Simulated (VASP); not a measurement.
# Sr (Strontium): pressure against volume scale, fitted and tested on a withheld row

System: Sr (Strontium), 1 Sr in the cell, space group Fm-3m. From the study “Sr (Strontium) with PBE + D3(BJ): from relaxation to properties”.

Method: PBE with D3(BJ); plane waves and PAW (Sr_sv) (VASP 6.6.1). Settings shared by all rows: PAW datasets (Sr_sv), PAW release PBE 64, 8×8×8 k-mesh, ENCUT 400 eV, ISMEAR 1, SIGMA 0.2 eV. Semilocal functionals usually underestimate gaps. The k-sampling is coarse for a metal, so the Fermi level, pressures and the shape of the cell carry errors. All values are for a static lattice at zero temperature.

Computed values, one withheld:

| volume scale | pressure (GPa) |
| --- | --- |
| 0.94 | 0.877 |
| 0.96 | 0.560 |
| 0.98 | 0.272 |
| 1 | 0.009 |
| 1.02 | ? |
| 1.04 | -0.448 |
| 1.06 | -0.650 |

**Question.** Choose a law, fit it, and give the withheld pressure (volume scale = 1.02).

**Law.** The bulk modulus is B = −dP/d ln V, and it changes with volume, so the pressure is fitted as a parabola in u = ln(V/1). In symbols, P = c0 + c1 u + c2 u², with pressure in GPa.

**Fit.** Least squares on 6 rows gives c0 = 0.0088592, c1 = -12.6044 and c2 = 22.7525.

```csv
volume scale,u,computed,fit,computed − fit
0.94,-0.061875,0.877,0.8759,0.0011
0.96,-0.040822,0.560,0.5613,-0.0013
0.98,-0.020203,0.272,0.2728,-0.0008
1,0,0.009,0.0089,0.0001
1.04,0.039221,-0.448,-0.4505,0.0025
1.06,0.058269,-0.650,-0.6483,-0.0017
```

At V = 1, where u = 0, the slope gives B = −dP/d ln V = 12.6 GPa. The fit crosses zero pressure at u = 7.0e-4, V = 1.001.

**Prediction.** At volume scale = 1.02, u = 0.019803, so the law predicts -0.2318 GPa. The computed value is -0.230 GPa, 0.0018 above the prediction (0.8 % of it). The row lies between fitted rows, so this is an interpolation. The miss is 1.3 times the rms residual of the fit, 0.0015.

Wall times in the study that this comes from, which may hold more runs than are used here (VASP, SCF, PBE+D3(BJ), Sr, 1 atom, k-mesh 8×8×8, cutoff 400 eV): 7 runs, 10 to 11 s each, on 2 MPI ranks of AMD EPYC 7R43 (Zen 3), shared host.

[Lines on the potential files, build, host, timing and source positions are cut from VASP's logs without a mark.]

[Logs are printed without paths, hosts, clocks, repeated set-up lines and the standing remarks that a program may print on its own settings, such as how far it seeks lower states.]

[Hosts, paths, dates, database ids (printed as entryN), source tags and the programs' standing remarks are cut or masked in the printed files.]

[A measured line is paired with the nearest computed mode of its activity, which favours agreement.]

[In band tables of VASP the shares of atoms and orbitals are scaled to a sum of 1 inside the atoms' spheres.]
